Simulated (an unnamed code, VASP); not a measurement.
# RbBrF4 in two plane-wave programs, part 2 of 2

One calculation is typed for both programs; each brings its own data sets. How far apart do they land? The cell is taken from a series of runs on this material, whose earlier steps may have relaxed, scaled, displaced or heated it; both programs get it as it stands.

VASP 6.6.1 and the unnamed code.

So far: Set-up; the unnamed code: single point, HSE06.

## Step 3: VASP: single point, HSE06

Level of this step: VASP Kohn-Sham DFT of a periodic cell, HSE06, VASP PAW PBE potentials, recommended; plane waves and PAW (F, Rb_sv, Br) (VASP).

The same cell, functional and mesh now go to VASP, with its own data sets.

Lines of VASP's logs that name or quote its potential files are left out.

The run reads the wave functions of an earlier VASP run, which isn't shown here.

Input file INCAR:

```
SYSTEM = RbBrF4
  PREC = Accurate
  ENCUT = 520
  EDIFF = 1E-6
  ISMEAR = 0
  SIGMA = 0.01
  LREAL = .FALSE.
  LASPH = .TRUE.
  NELM = 60
  ALGO = Normal
  ISIF = 2
  LWAVE = .FALSE.
  LCHARG = .FALSE.
  LDIPOL = .TRUE.
  IDIPOL = 3
  DIPOL = 0.5 0.5 0.500
  GGA = PE
  LHFCALC = .TRUE.
  HFSCREEN = 0.2079
  PRECFOCK = Fast
  NBANDS = 56
  ISTART = 1
  LUSENCCL = .FALSE.
```

Input file POSCAR:

```
RbBrF4
1.0
    7.1571801264      0.0000000000      0.0000000000
    0.0000000000      7.1571801264      0.0000000000
    0.0000000000      0.0000000000     28.5000000000
F Rb Br
8 2 2
Direct
    0.9767126762      0.2443116762      0.4538524800
    0.7556883238      0.7443116762      0.4538524800
    0.2556883238      0.5232873238      0.4538524800
    0.4767126762      0.0232873238      0.4538524800
    0.2556883238      0.5232873238      0.5461475200
    0.4767126762      0.0232873238      0.5461475200
    0.7556883238      0.7443116762      0.5461475200
    0.9767126762      0.2443116762      0.5461475200
    0.1162005000      0.8837995000      0.5000000000
    0.6162005000      0.3837995000      0.5000000000
    0.1162005000      0.3837995000      0.5000000000
    0.6162005000      0.8837995000      0.5000000000
```

Input file KPOINTS:

```
regular mesh
0
G
  2 2 1
  0 0 0
```

Input file INCAR.step1:

```
SYSTEM = RbBrF4
  PREC = Accurate
  ENCUT = 520
  EDIFF = 1E-5
  ISMEAR = 0
  SIGMA = 0.01
  LREAL = .FALSE.
  LASPH = .TRUE.
  NELM = 60
  ALGO = Normal
  ISIF = 2
  LWAVE = .TRUE.
  LCHARG = .FALSE.
  LDIPOL = .TRUE.
  IDIPOL = 3
  DIPOL = 0.5 0.5 0.500
  NBANDS = 56
  GGA = PE
  LUSENCCL = .FALSE.
```

The projector-augmented-wave data sets are F, Rb_sv and Br (PBE family, release 64).

The WAVECAR or CHGCAR of an earlier step is read.

Command:

```bash
cp INCAR.step1 INCAR
mpirun -np 1 vasp_std > vasp.out
cp INCAR.step2 INCAR
mpirun -np 1 vasp_std > vasp.out
```

Numbers of over 12 decimals in the logs are rounded to 6 here.

The log of the run:

```text
[banner, memory and clock lines left out]
Offloading initialized ...    1 GPUs detected
 POSCAR found type information on POSCAR F RbBr
 POSCAR found :  3 types and      12 ions
 LDA part: xc-table for (Slater+PW92), standard interpolation
 found WAVECAR, reading the header
 POSCAR, INCAR and KPOINTS ok, starting setup
 FFT: planning ... GRIDC
 FFT: planning ... GRID_SOFT
 FFT: planning ... GRID
 reading WAVECAR
 the WAVECAR file was read successfully
 initial charge from wavefunction
 entering main loop
N       E                     dE             d eps       ncg     rms          rms(c)
DAV:   1    -0.511102908729E+02   -0.51110E+02   -0.19453E+00   400   0.844E+00    0.316E+00
DAV:   2    -0.510800804893E+02    0.30210E-01   -0.25461E-01   376   0.235E+00    0.127E+00
DAV:   3    -0.510725471252E+02    0.75334E-02   -0.62006E-02   392   0.109E+00    0.140E+00
DAV:   4    -0.510729975486E+02   -0.45042E-03   -0.85030E-03   384   0.390E-01    0.123E+00
DAV:   5    -0.510720136639E+02    0.98388E-03   -0.21293E-03   352   0.253E-01    0.728E-01
DAV:   6    -0.510718632150E+02    0.15045E-03   -0.33883E-04   376   0.932E-02    0.393E-01
DAV:   7    -0.510717684801E+02    0.94735E-04   -0.77846E-05   392   0.416E-02    0.229E-01
DAV:   8    -0.510717430761E+02    0.25404E-04   -0.34438E-05   376   0.260E-02    0.146E-01
DAV:   9    -0.510717356902E+02    0.73860E-05   -0.64103E-06   376   0.137E-02    0.887E-02
DAV:  10    -0.510717342476E+02    0.14426E-05   -0.24167E-06   248   0.913E-03    0.523E-02
DAV:  11    -0.510717350910E+02   -0.84340E-06   -0.13241E-06   200   0.608E-03
   1 F= -.51071735E+02 E0= -.51071735E+02  d E =-.104947E-61
```

Parts of OUTCAR (step 3):

```text
 ion  position               nearest neighbor table
   1  0.977  0.244  0.454-  11 1.93   9 3.06  10 3.06
   2  0.756  0.744  0.454-  12 1.93  10 3.06   9 3.06
   3  0.256  0.523  0.454-  11 1.93  10 3.06   9 3.06
   4  0.477  0.023  0.454-  12 1.93  10 3.06   9 3.06
   5  0.256  0.523  0.546-  11 1.93  10 3.06   9 3.06
   6  0.477  0.023  0.546-  12 1.93  10 3.06   9 3.06
   7  0.756  0.744  0.546-  12 1.93  10 3.06   9 3.06
   8  0.977  0.244  0.546-  11 1.93   9 3.06  10 3.06
   9  0.116  0.884  0.500-   1 3.06   8 3.06   7 3.06   2 3.06   4 3.06   6 3.06   5 3.06   3 3.06
                            11 3.58  12 3.58  11 3.58  12 3.58  10 5.06  10 5.06  10 5.06  10 5.06
  10  0.616  0.384  0.500-   3 3.06   5 3.06   2 3.06   7 3.06   6 3.06   4 3.06   1 3.06   8 3.06
                            11 3.58  12 3.58  12 3.58  11 3.58   9 5.06   9 5.06   9 5.06   9 5.06
  11  0.116  0.384  0.500-   1 1.93   3 1.93   5 1.93   8 1.93   9 3.58  10 3.58   9 3.58  10 3.58

  12  0.616  0.884  0.500-   4 1.93   6 1.93   2 1.93   7 1.93   9 3.58  10 3.58  10 3.58   9 3.58

----------------------------------------------------------------------------------------

  volume of cell :    1459.9190

  direct lattice vectors                    reciprocal lattice vectors
     7.157180126  0.000000000  0.000000000     0.139719831  0.000000000  0.000000000
     0.000000000  7.157180126  0.000000000     0.000000000  0.139719831  0.000000000
     0.000000000  0.000000000 28.500000000     0.000000000  0.000000000  0.035087719

 number of electron      88.0000030 magnetization

 dipolmoment           0.000000      0.000000     -0.000000 electrons x Angstroem

 Free energy of the ion-electron system (eV)
  ---------------------------------------------------
  PAW double counting   =      8288.64888880    -8295.90582458
  entropy T*S    EENTRO =        -0.00000000
  ext. energy  EPLUGINS =         0.00000000
  ---------------------------------------------------
  free energy    TOTEN  =       -51.07173509 eV

  energy without entropy =      -51.07173509  energy(sigma->0) =      -51.07173509

 E-fermi :  -8.4065

 val. band max:       -8.5235267040   @ k =   0.0000   0.0000   0.0000
 cond. band min:      -3.1855495658   @ k =   0.0000   0.0000   0.0000
 fundamental gap:      5.3379771381
 Fermi energy:        -8.4065481979

 k-point     1 :       0.0000    0.0000    0.0000
  band No.  band energies     occupation
      1     -33.6048      2.00000
      2     -33.5665      2.00000
      3     -32.4383      2.00000
      4     -32.4205      2.00000
      5     -31.6768      2.00000
      6     -31.6768      2.00000
      7     -31.5350      2.00000
      8     -31.5168      2.00000
      9     -31.2152      2.00000
     10     -31.2152      2.00000
     11     -23.6498      2.00000
     12     -23.6082      2.00000
     13     -16.6812      2.00000
     14     -16.6812      2.00000
     15     -16.5544      2.00000
     16     -16.5544      2.00000
     17     -16.4901      2.00000
     18     -16.4563      2.00000
     19     -14.5641      2.00000
     20     -14.5641      2.00000
     21     -14.4235      2.00000
     22     -14.3108      2.00000
     23     -12.6115      2.00000
     24     -12.6115      2.00000
     25     -11.7396      2.00000
     26     -11.6805      2.00000
     27     -11.3118      2.00000
     28     -11.3118      2.00000
     29     -11.2495      2.00000
     30     -11.1253      2.00000
     31     -11.0354      2.00000
     32     -11.0354      2.00000
     33     -10.8222      2.00000
     34     -10.8222      2.00000
     35     -10.7604      2.00000
     36     -10.7301      2.00000
     37     -10.5428      2.00000
     38     -10.5298      2.00000
     39     -10.2004      2.00000
     40     -10.2004      2.00000
     41      -9.3633      2.00000
     42      -9.2333      2.00000
     43      -8.5235      2.00000
     44      -8.5235      2.00000
     45      -3.1855      0.00000
     46      -2.7814      0.00000
     47      -2.4877      0.00000
     48      -2.4877      0.00000
     49      -0.2320      0.00000
     50       0.8158      0.00000
     51       1.0165      0.00000
     52       1.0547      0.00000
     53       1.3593      0.00000
     54       1.4647      0.00000
     55       1.9886      0.00000
     56       1.9947      0.00000

 k-point     2 :       0.5000    0.0000    0.0000
  band No.  band energies     occupation
      1     -33.5820      2.00000
      2     -33.5819      2.00000
      3     -32.4412      2.00000
      4     -32.4412      2.00000
      5     -31.6688      2.00000
      6     -31.6688      2.00000
      7     -31.5258      2.00000
      8     -31.5258      2.00000
      9     -31.2154      2.00000
     10     -31.2154      2.00000
     11     -23.6296      2.00000
     12     -23.6296      2.00000
     13     -16.6194      2.00000
     14     -16.6194      2.00000
     15     -16.5667      2.00000
     16     -16.5667      2.00000
     17     -16.4727      2.00000
     18     -16.4727      2.00000
     19     -14.5915      2.00000
     20     -14.5915      2.00000
     21     -14.3722      2.00000
     22     -14.3722      2.00000
     23     -12.7719      2.00000
     24     -12.7718      2.00000
     25     -11.6491      2.00000
     26     -11.6490      2.00000
     27     -11.2868      2.00000
     28     -11.2867      2.00000
     29     -11.0740      2.00000
     30     -11.0740      2.00000
     31     -11.0175      2.00000
     32     -11.0174      2.00000
     33     -10.8808      2.00000
     34     -10.8807      2.00000
     35     -10.7838      2.00000
     36     -10.7838      2.00000
     37     -10.5381      2.00000
     38     -10.5380      2.00000
     39     -10.1968      2.00000
     40     -10.1968      2.00000
     41      -9.2865      2.00000
     42      -9.2864      2.00000
     43      -8.5382      2.00000
     44      -8.5381      2.00000
     45      -2.9986      0.00000
     46      -2.9985      0.00000
     47      -2.5527      0.00000
     48      -2.5526      0.00000
     49       0.7161      0.00000
     50       0.7161      0.00000
     51       1.4001      0.00000
     52       1.4001      0.00000
     53       1.7237      0.00000
     54       1.7238      0.00000
     55       1.8744      0.00000
     56       1.8744      0.00000

 k-point     3 :       0.5000    0.5000    0.0000
  band No.  band energies     occupation
      1     -33.5778      2.00000
      2     -33.5778      2.00000
      3     -32.4534      2.00000
      4     -32.4534      2.00000
      5     -31.6608      2.00000
      6     -31.6608      2.00000
      7     -31.5255      2.00000
      8     -31.5255      2.00000
      9     -31.2156      2.00000
     10     -31.2156      2.00000
     11     -23.6300      2.00000
     12     -23.6300      2.00000
     13     -16.5830      2.00000
     14     -16.5830      2.00000
     15     -16.5518      2.00000
     16     -16.5518      2.00000
     17     -16.4718      2.00000
     18     -16.4718      2.00000
     19     -14.6143      2.00000
     20     -14.6143      2.00000
     21     -14.3758      2.00000
     22     -14.3758      2.00000
     23     -12.9254      2.00000
     24     -12.9254      2.00000
     25     -11.5926      2.00000
     26     -11.5926      2.00000
     27     -11.2920      2.00000
     28     -11.2920      2.00000
     29     -10.9748      2.00000
     30     -10.9748      2.00000
     31     -10.9687      2.00000
     32     -10.9687      2.00000
     33     -10.9264      2.00000
     34     -10.9264      2.00000
     35     -10.8205      2.00000
     36     -10.8205      2.00000
     37     -10.5440      2.00000
     38     -10.5440      2.00000
     39     -10.1912      2.00000
     40     -10.1912      2.00000
     41      -9.2831      2.00000
     42      -9.2831      2.00000
     43      -8.5495      2.00000
     44      -8.5495      2.00000
     45      -3.0114      0.00000
     46      -3.0114      0.00000
     47      -2.5977      0.00000
     48      -2.5977      0.00000
     49       1.2890      0.00000
     50       1.2890      0.00000
     51       1.7394      0.00000
     52       1.7394      0.00000
     53       1.9174      0.00000
     54       1.9174      0.00000
     55       2.0742      0.00000
     56       2.0742      0.00000

------------------------ aborting loop because EDIFF is reached ----------------------------------------

 vacuum level on the upper side and lower side of the slab       (xc-potential included)         0.004         0.004

  FORCE on cell =-STRESS in cart. coord.  units (eV):
  Direction    XX          YY          ZZ          XY          YZ          ZX
  --------------------------------------------------------------------------------------
  augment   116.86483   116.86482   117.37506     0.00004     0.00000     0.00000
  -------------------------------------------------------------------------------------
  Total       -2.7156417     -2.7156417     -5.7105962      0.0000000     -0.0000000      0.0000000
  in kB       -2.9802610     -2.9802610     -6.2670518      0.0000000     -0.0000000      0.0000000
  external PRESSURE =      -4.0758579 kB  Pullay stress =       0.0000000 kB

 VOLUME and BASIS-vectors are now :
 -----------------------------------------------------------------------------
  energy-cutoff  :      520.00
  volume of cell :     1459.92
      direct lattice vectors                 reciprocal lattice vectors
     7.157180126  0.000000000  0.000000000     0.139719831  0.000000000  0.000000000
     0.000000000  7.157180126  0.000000000     0.000000000  0.139719831  0.000000000
     0.000000000  0.000000000 28.500000000     0.000000000  0.000000000  0.035087719

 POSITION                                       TOTAL-FORCE (eV/Angst)
 -----------------------------------------------------------------------------------
      6.99051      1.74858     12.93480         0.352609      0.352609      0.523175
      5.40860      5.32717     12.93480        -0.352609      0.352609      0.523175
      1.83001      3.74526     12.93480        -0.352609     -0.352609      0.523175
      3.41192      0.16667     12.93480         0.352609     -0.352609      0.523175
      1.83001      3.74526     15.56520        -0.352609     -0.352609     -0.523175
      3.41192      0.16667     15.56520         0.352609     -0.352609     -0.523175
      5.40860      5.32717     15.56520        -0.352609      0.352609     -0.523175
      6.99051      1.74858     15.56520         0.352609      0.352609     -0.523175
      0.83167      6.32551     14.25000         0.000000     -0.000000      0.000000
      4.41026      2.74692     14.25000         0.000000      0.000000      0.000000
      0.83167      2.74692     14.25000         0.000000      0.000000      0.000000
      4.41026      6.32551     14.25000         0.000000      0.000000      0.000000
 -----------------------------------------------------------------------------------
    total drift:                                0.007500     -0.005253     -0.000001

  FREE ENERGIE OF THE ION-ELECTRON SYSTEM (eV)
  ---------------------------------------------------
  free  energy   TOTEN  =       -51.0717350910 eV

  energy  without entropy=      -51.0717350910  energy(sigma->0) =      -51.07173509

 vacuum level on the upper side and lower side of the slab         1.010         1.010
```

The k-mesh is coarse for exact exchange; levels may shift by about 0.1 eV on a finer one.

## Step 4: Comparison

Known differences besides the potentials themselves: exact exchange at q = 0 is treated differently, which shows on coarse meshes; VASP keeps PBE cores, the unnamed code makes them for the functional; fixed occupations in the unnamed code, narrow Gaussian smearing in VASP; the unnamed code cuts the interaction across the vacuum, VASP repeats the sheet with a dipole correction (LDIPOL); the cutoff is 420 eV in the unnamed code and 520 eV in VASP; VASP takes a coarser grid for exact exchange (PRECFOCK = Fast). Total energies have different zeros and are not compared.

The two programs side by side:

| quantity | unnamed code | VASP | difference |
| --- | --- | --- | --- |
| gap on the k mesh (eV) | 5.354 | 5.338 | +0.016 |

A gap on the mesh is an upper bound, since the band edges may lie between its points. Where the cell holds vacuum, a pressure given here is an average over it and none of the material.

## Step 5: What came out

```json
{"difference in gap on the k mesh (single point, HSE06)": "0.016 eV"}
```

In words: The difference in gap on the k mesh is 0.016 eV (single point, HSE06), within the 0.08 eV picked in this series as the mark of a large difference. How closely two codes agree says nothing of how well the functional describes the real material.

[Lines on the potential files, build, host, timing and source positions are cut from VASP's logs without a mark.]

[Logs are printed without paths, hosts, clocks, repeated set-up lines and the standing remarks that a program may print on its own settings, such as how far it seeks lower states.]

[Hosts, paths, dates, database ids (printed as entryN), source tags and the programs' standing remarks are cut or masked in the printed files.]

[VASP runs that did not converge can be left out without a line of their own.]
